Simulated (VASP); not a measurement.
# Sr3Mg in VASP: a series of runs

Sr3Mg is run at these levels: PBEsol; tasks: single point.

All numbers are computed with VASP 6.6.1; they aren't measurements. Logs are shortened: lines on timing, memory, paths and dates and some standing lists are left out, and cuts for length are marked.

## (1) The cell of the first run

It takes space group I4mm (No. 107, tetragonal). The conventional cell has a = 6.287 Å, b = 6.287 Å, c = 8.892 Å, α = 90.00°, β = 90.00°, γ = 90.00°. Sr (site symmetry 4mm) has 8 Sr at 3.85 Å and 6 Mg at 4.07 to 4.82 Å within 5.1 Å. Within 4.8 Å of Sr (site symmetry 2mm) lie 4 Mg at 3.65 to 4.08 Å and 10 Sr at 3.85 to 4.45 Å. Mg (site symmetry 4mm) has 14 Sr at 3.65 to 4.82 Å within 4.9 Å.

## (2) Single point, PBEsol (one atom moved)

Input file INCAR:

```
SYSTEM = Sr3Mg
PREC = Accurate
ENCUT = 520
EDIFF = 1E-6
ISMEAR = 0
SIGMA = 0.1
LREAL = .FALSE.
LASPH = .TRUE.
NELM = 100
ALGO = Fast
ISIF = 2
LWAVE = .FALSE.
LCHARG = .TRUE.
GGA = PS
LELF = .TRUE.
LVHAR = .TRUE.
NBANDS = 24
```

Input file KPOINTS:

```
regular mesh
0
G
  8 8 8
  0 0 0
```

Input file POSCAR:

```
Sr3Mg
1.0
    0.0000000000      4.4459280000      4.4459280000
    4.4459280000      0.0000000000      4.4459280000
    4.4459280000      4.4459280000      0.0000000000
Sr Mg
3 1
Direct
    0.5000000000      0.5000000000      0.5000000000
    0.7500000000      0.7500000000      0.7500000000
    0.2500000000      0.2500000000      0.2500000000
    0.0421734225      0.0421734225     -0.0421734225
```

Potentials or basis: VASP PAW PBE potentials, release 64 (Sr_sv, Mg).

Run with:

```console
> cat potpaw_PBE.64/Sr_sv/POTCAR potpaw_PBE.64/Mg/POTCAR > POTCAR
> mpirun -np 1 vasp_std > vasp.out
```

OUTCAR:

```text
SYSTEM = Sr3Mg
   PREC = Accurate
   ENCUT = 520
   EDIFF = 1E-6
   ISMEAR = 0
   LREAL = .FALSE.
   LASPH = .TRUE.
   NELM = 100
   ISIF = 2
   GGA = PS

 ion  position               nearest neighbor table
   1  0.500  0.500  0.500-   3 3.85   3 3.85   3 3.85   2 3.85   3 3.85   2 3.85   2 3.85   2 3.85
                             4 4.07
   2  0.750  0.750  0.750-   4 3.65   4 3.65   1 3.85   1 3.85   1 3.85   1 3.85   4 4.08   4 4.08
                             3 4.45   3 4.45   3 4.45   3 4.45   3 4.45   3 4.45
   3  0.250  0.250  0.250-   4 3.65   4 3.65   1 3.85   1 3.85   1 3.85   1 3.85   4 4.08   4 4.08
                             2 4.45   2 4.45   2 4.45   2 4.45   2 4.45   2 4.45
   4  0.042  0.042  0.958-   2 3.65   2 3.65   3 3.65   3 3.65   1 4.07   2 4.08   2 4.08   3 4.08
                             3 4.08

  LATTYP: Found a face centered cubic cell.
 ALAT       =     8.8918560000

  Lattice vectors:

 A1 = (   0.0000000000,   4.4459280000,   4.4459280000)
 A2 = (   4.4459280000,   0.0000000000,   4.4459280000)
 A3 = (   4.4459280000,   4.4459280000,   0.0000000000)

Analysis of symmetry for initial positions (statically):
=====================================================================
 Subroutine PRICEL returns:
 Original cell was already a primitive cell.

 Routine SETGRP: Setting up the symmetry group for a
 face centered cubic supercell.

 Subroutine GETGRP returns: Found  8 space group operations
 (whereof  8 operations were pure point group operations)
 out of a pool of 48 trial point group operations.

The static configuration has the point symmetry C_4v.

Analysis of symmetry for dynamics (positions and initial velocities):
=====================================================================
 Subroutine PRICEL returns:
 Original cell was already a primitive cell.

 Routine SETGRP: Setting up the symmetry group for a
 face centered cubic supercell.

 Subroutine GETGRP returns: Found  8 space group operations
 (whereof  8 operations were pure point group operations)
 out of a pool of 48 trial point group operations.

The dynamic configuration has the point symmetry C_4v.

 Subroutine INISYM returns: Found  8 space group operations
 (whereof  8 operations are pure point group operations),
 and found     1 'primitive' translations

----------------------------------------------------------------------------------------

                                     Primitive cell

  volume of cell :     175.7589

  direct lattice vectors                    reciprocal lattice vectors
     0.000000000  4.445928000  4.445928000    -0.112462460  0.112462460  0.112462460
     4.445928000  0.000000000  4.445928000     0.112462460 -0.112462460  0.112462460
     4.445928000  4.445928000  0.000000000     0.112462460  0.112462460 -0.112462460

  length of vectors
     6.287491675  6.287491675  6.287491675     0.194790695  0.194790695  0.194790695

  position of ions in fractional coordinates (direct lattice)
     0.500000000  0.500000000  0.500000000
     0.750000000  0.750000000  0.750000000
     0.250000000  0.250000000  0.250000000
     0.042173422  0.042173422  0.957826578

  ion indices of the primitive-cell ions
   primitive index   ion index
                 1           1
                 2           2
                 3           3
                 4           4

----------------------------------------------------------------------------------------

 KPOINTS: regular mesh

Automatic generation of k-mesh.
 Grid dimensions read from file:
 generate k-points for:    8    8    8

 Generating k-lattice:

  Cartesian coordinates                     Fractional coordinates (reciprocal lattice)
    -0.014057808  0.014057808  0.014057808     0.125000000  0.000000000  0.000000000
     0.014057808 -0.014057808  0.014057808     0.000000000  0.125000000  0.000000000
     0.014057808  0.014057808 -0.014057808     0.000000000  0.000000000  0.125000000

  Length of vectors
     0.024348837  0.024348837  0.024348837

  Shift w.r.t. Gamma in fractional coordinates (k-lattice)
     0.000000000  0.000000000  0.000000000

 Subroutine IBZKPT returns following result:
 ===========================================

 Found     59 irreducible k-points:

 Following reciprocal coordinates:
            Coordinates               Weight
  0.000000  0.000000  0.000000      1.000000
  0.125000  0.000000  0.000000      8.000000
  0.250000  0.000000  0.000000      8.000000
  0.375000  0.000000  0.000000      8.000000
  0.500000  0.000000  0.000000      4.000000
  0.125000  0.125000  0.000000      2.000000
[... 16 lines left out ...]
  0.000000  0.375000  0.250000     16.000000
  0.500000  0.250000  0.000000      8.000000
 [... further k-points ...]
   k-points           NKPTS =     59   k-points in BZ     NKDIM =     59   number of bands    NBANDS=     24
   number of dos      NEDOS =    301   number of ions     NIONS =      4
   total plane-waves  NPLWV = 110592
   dimension x,y,z NGX =    48 NGY =   48 NGZ =   48
   dimension x,y,z NGXF=    96 NGYF=   96 NGZF=   96
   ions per type =               3   1
   NGX,Y,Z   is equivalent  to a cutoff of  12.69, 12.69, 12.69 a.u.
   NGXF,Y,Z  is equivalent  to a cutoff of  25.38, 25.38, 25.38 a.u.
 SYSTEM =  Sr3Mg
   PREC   = accura    normal or accurate (medium, high low for compatibility)
   ISTART =      0    job   : 0-new  1-cont  2-samecut
   ICHARG =      2    charge: 1-file 2-atom 10-const
   ISPIN  =      1    spin polarized calculation?
   LNONCOLLINEAR =      F non collinear calculations
   LSORBIT =      F    spin-orbit coupling
   LASPH  =      T    aspherical Exc in radial PAW
   ENCUT  =  520.0 eV  38.22 Ry    6.18 a.u.  11.69 11.69 11.69*2*pi/ulx,y,z
   NELM   =    100;   NELMIN=  2; NELMDL= -5     # of ELM steps
   EDIFF  = 0.1E-05   stopping-criterion for ELM
   LREAL  =      F    real-space projection
   EDIFFG = 0.1E-04   stopping-criterion for IOM
   NSW    =      0    number of steps for IOM
   IBRION =     -1    ionic relax: 0-MD 1-quasi-New 2-CG
   NFREE  =      0    steps in history (QN), initial steepest desc. (CG)
   ISIF   =      2    stress and relaxation
   ISYM   =      2    0-nonsym 1-usesym 2-fastsym
   POTIM  = 0.5000    time-step for ionic-motion
   TEBEG  =    0.0;   TEEND  =   0.0 temperature during run
   PSTRESS=    0.0 pullay stress
   NELECT =      32.0000    total number of electrons
   NUPDOWN=      -1.0000    fix difference up-down
   EMIN   =  10.00;   EMAX   =-10.00  energy-range for DOS
   EFERMI =   0.00;   METHOD = LEGACY
   ISMEAR =     0;   SIGMA  =   0.10  broadening in eV -4-tet -1-fermi 0-gaus
   EFERMI_NEDOS =   21; number of points for ismear=-14 and -15
   IALGO  =     68    algorithm
   IMIX   =      4    mixing-type and parameters
     AMIX     =   0.40;   BMIX     =  1.00
     AMIX_MAG =   1.60;   BMIX_MAG =  1.00
  volume/ion in A,a.u.               =      43.94       296.52
  Fermi-wavevector in a.u.,A,eV,Ry     =   0.927867  1.753414 11.713762  0.860937
  Thomas-Fermi vector in A             =   2.053983
   LORBIT       =      0    0 simple, 1 ext, 2 COOP (PROOUT), +10 PAW based schemes
   GGA     = PS    functional components
   LHFCALC =     F    Hartree Fock is set to
   AEXX    =    0.0000 exact exchange contribution
   IVDW    =     0    specifies the selected vdW correction
   LEPSILON=     F    determine dielectric tensor
   LRPA    =     F    only Hartree local field effects (RPA)
 non-spin polarized calculation
 RMM-DIIS sequential band-by-band and
 Gauss-broadening in eV      SIGMA  =   0.10
  energy-cutoff  :      520.00
  volume of cell :      175.76
 maximum number of plane-waves:      4766
   NGX = 23   NGY = 23   NGZ = 23

 number of electron      32.0000000 magnetization

 Free energy of the ion-electron system (eV)
  ---------------------------------------------------
  ext. energy  EPLUGINS =         0.00000000
  ---------------------------------------------------
  free energy    TOTEN  =        -7.01522983 eV

  energy without entropy =       -6.99855665  energy(sigma->0) =       -7.00689324

 E-fermi :   1.7151     XC(G=0):  -7.8043

 val. band max:        1.7116032389   @ k =   0.2500   0.1250   0.0000
 cond. band min:       1.7159766727   @ k =   0.0000   0.2500   0.2500
 fundamental gap:      0.0043734338
 Fermi energy:         1.7151107980

 k-point     1 :       0.0000    0.0000    0.0000
  band No.  band energies     occupation
      1     -34.6599      2.00000
      2     -34.4795      2.00000
      3     -34.4750      2.00000
      4     -16.7330      2.00000
      5     -16.7330      2.00000
      6     -16.7299      2.00000
[... 16 lines left out ...]
     23       5.2649      0.00000
     24       5.3293      0.00000

 k-point     2 :       0.1250    0.0000    0.0000
  band No.  band energies     occupation
      1     -34.6595      2.00000
      2     -34.4796      2.00000
      3     -34.4753      2.00000
      4     -16.7365      2.00000
      5     -16.7361      2.00000
      6     -16.7328      2.00000
[... 16 lines left out ...]
     23       4.8697      0.00000
     24       5.1001      0.00000

 k-point     3 :       0.2500    0.0000    0.0000
  band No.  band energies     occupation
      1     -34.6585      2.00000
      2     -34.4797      2.00000
      3     -34.4762      2.00000
      4     -16.7444      2.00000
      5     -16.7429      2.00000
      6     -16.7366      2.00000
[... 16 lines left out ...]
     23       4.6169      0.00000
     24       4.7093      0.00000
[... 514 lines left out ...]
 k-point    23 :       0.0000    0.3750    0.2500
  band No.  band energies     occupation
      1     -34.6572      2.00000
      2     -34.4801      2.00000
      3     -34.4771      2.00000
      4     -16.7661      2.00000
      5     -16.7632      2.00000
      6     -16.7163      2.00000
[... 16 lines left out ...]
     23       4.1783      0.00000
     24       4.6258      0.00000

 k-point    24 :       0.5000    0.2500    0.0000
  band No.  band energies     occupation
      1     -34.6566      2.00000
      2     -34.4798      2.00000
      3     -34.4781      2.00000
      4     -16.7687      2.00000
      5     -16.7634      2.00000
      6     -16.7199      2.00000
[... 16 lines left out ...]
     23       3.8675      0.00000
     24       4.2903      0.00000

 [... further k-points ...]

------------------------ aborting loop because EDIFF is reached ----------------------------------------

  FORCE on cell =-STRESS in cart. coord.  units (eV):
  Direction    XX          YY          ZZ          XY          YZ          ZX
  --------------------------------------------------------------------------------------
  -------------------------------------------------------------------------------------
  Total       -0.3989191     -0.3989191     -0.5196482      0.0000000     -0.0000000      0.0000000
  in kB       -3.6364547     -3.6364547     -4.7369934      0.0000000     -0.0000000      0.0000000
  external PRESSURE =      -4.0033009 kB  Pullay stress =       0.0000000 kB

 VOLUME and BASIS-vectors are now :
 -----------------------------------------------------------------------------
  energy-cutoff  :      520.00
  volume of cell :      175.76
      direct lattice vectors                 reciprocal lattice vectors
     0.000000000  4.445928000  4.445928000    -0.112462460  0.112462460  0.112462460
     4.445928000  0.000000000  4.445928000     0.112462460 -0.112462460  0.112462460
     4.445928000  4.445928000  0.000000000     0.112462460  0.112462460 -0.112462460

 POSITION                                       TOTAL-FORCE (eV/Angst)
 -----------------------------------------------------------------------------------
      4.44593      4.44593      4.44593         0.000000      0.000000     -0.084780
      6.66889      6.66889      6.66889         0.000000      0.000000      0.186810
      2.22296      2.22296      2.22296         0.000000      0.000000      0.186810
      4.44593      4.44593      0.37500         0.000000      0.000000     -0.288840
 -----------------------------------------------------------------------------------
    total drift:                               -0.000000     -0.000000     -0.001547

  FREE ENERGIE OF THE ION-ELECTRON SYSTEM (eV)
  ---------------------------------------------------
  free  energy   TOTEN  =        -7.0152298344 eV

  energy  without entropy=       -6.9985566544  energy(sigma->0) =       -7.00689324
```

Run time: 4.4 min. Hardware: 1 thread of AMD EPYC 9R45 (Zen 5), shared host; peak memory 0.44 GiB.

Results:

```
Free energy            : -7.0152 eV
Pressure               : -0.4 GPa
Largest force          : 0.289 eV/Å
Band gap on the k mesh : zero (bands 16 and 17 overlap by 0.17 eV)
```

Forces in eV/Å, atoms in the order of the input:
```
Sr   0.000  0.000 -0.085
Sr   0.000  0.000  0.187
Sr   0.000  0.000  0.187
Mg   0.000  0.000 -0.289
```

Caveat: the cell differs from its parent crystal (one atom moved); the PAW data sets were made with another functional, which shifts forces and pressure a little.

## (3) Single point, PBEsol (strained and its atoms moved)

Input file INCAR:

```
SYSTEM = Sr3Mg
PREC = Accurate
ENCUT = 520
EDIFF = 1E-6
ISMEAR = 0
SIGMA = 0.1
LREAL = .False.
LASPH = .True.
NELM = 60
ALGO = Fast
ISIF = 2
LWAVE = .False.
LCHARG = .False.
GGA = PS
NBANDS = 24
```

Input file KPOINTS:

```
Automatic mesh
0
Gamma
  8 8 8
  0 0 0
```

Input file POSCAR:

```
Sr3Mg
1.0
    0.0000000000      4.3051699195      4.3907095742
    4.3429158482      0.0000000000      4.3907095742
    4.3429158482      4.3051699195      0.0000000000
Sr Mg
3 1
Direct
    0.4822949507      0.5177050493      0.4822949507
    0.7449446147      0.7550553853      0.7449446147
    0.2449446147      0.2550553853      0.2449446147
    0.0278158198     -0.0278158198      0.0278158198
```

Potentials or basis: VASP PAW PBE potentials, release 64 (Sr_sv, Mg).

Run with:

```console
> cat potpaw_PBE.64/Sr_sv/POTCAR potpaw_PBE.64/Mg/POTCAR > POTCAR
> mpirun -np 1 vasp_std > vasp.out
```

Run time: 15 min. Hardware: 1 thread of Intel Xeon 8259CL, shared host; peak memory 0.56 GiB.

It converged, with:

* Free energy: -7.0248 eV
* Pressure: 0.6 GPa
* Largest force: 0.279 eV/Å
* Band gap on the k mesh: zero (bands 16 and 17 overlap by 0.22 eV)

Forces on the atoms (eV/Å):
```
Sr   0.000  0.221  0.000
Sr   0.000  0.029  0.000
Sr   0.000  0.029  0.000
Mg   0.000 -0.279  0.000
```

Levels at points of the mesh, in eV from the Fermi level:
```tsv
k point	band 13	band 14	band 15	band 16	band 17	band 18	band 19	band 20
(0.00, 0.00, 0.00)	-4.29	-0.15	-0.03	-0.01	0.06	0.25	1.13	1.14
(0.50, 0.00, 0.00)	-2.85	-2.31	-0.23	-0.19	0.74	0.98	1.02	1.14
(0.50, 0.50, 0.00)	-2.55	-1.94	-0.94	-0.65	0.29	0.37	1.25	1.47
(0.50, 0.00, 0.50)	-2.56	-1.84	-0.92	-0.63	0.24	0.24	1.39	1.60
(0.00, 0.50, 0.50)	-2.53	-1.90	-0.93	-0.68	0.26	0.33	1.29	1.52
```

Caveat: the cell differs from its parent crystal (strained and its atoms moved); the PAW data sets were made with another functional, which shifts forces and pressure a little.
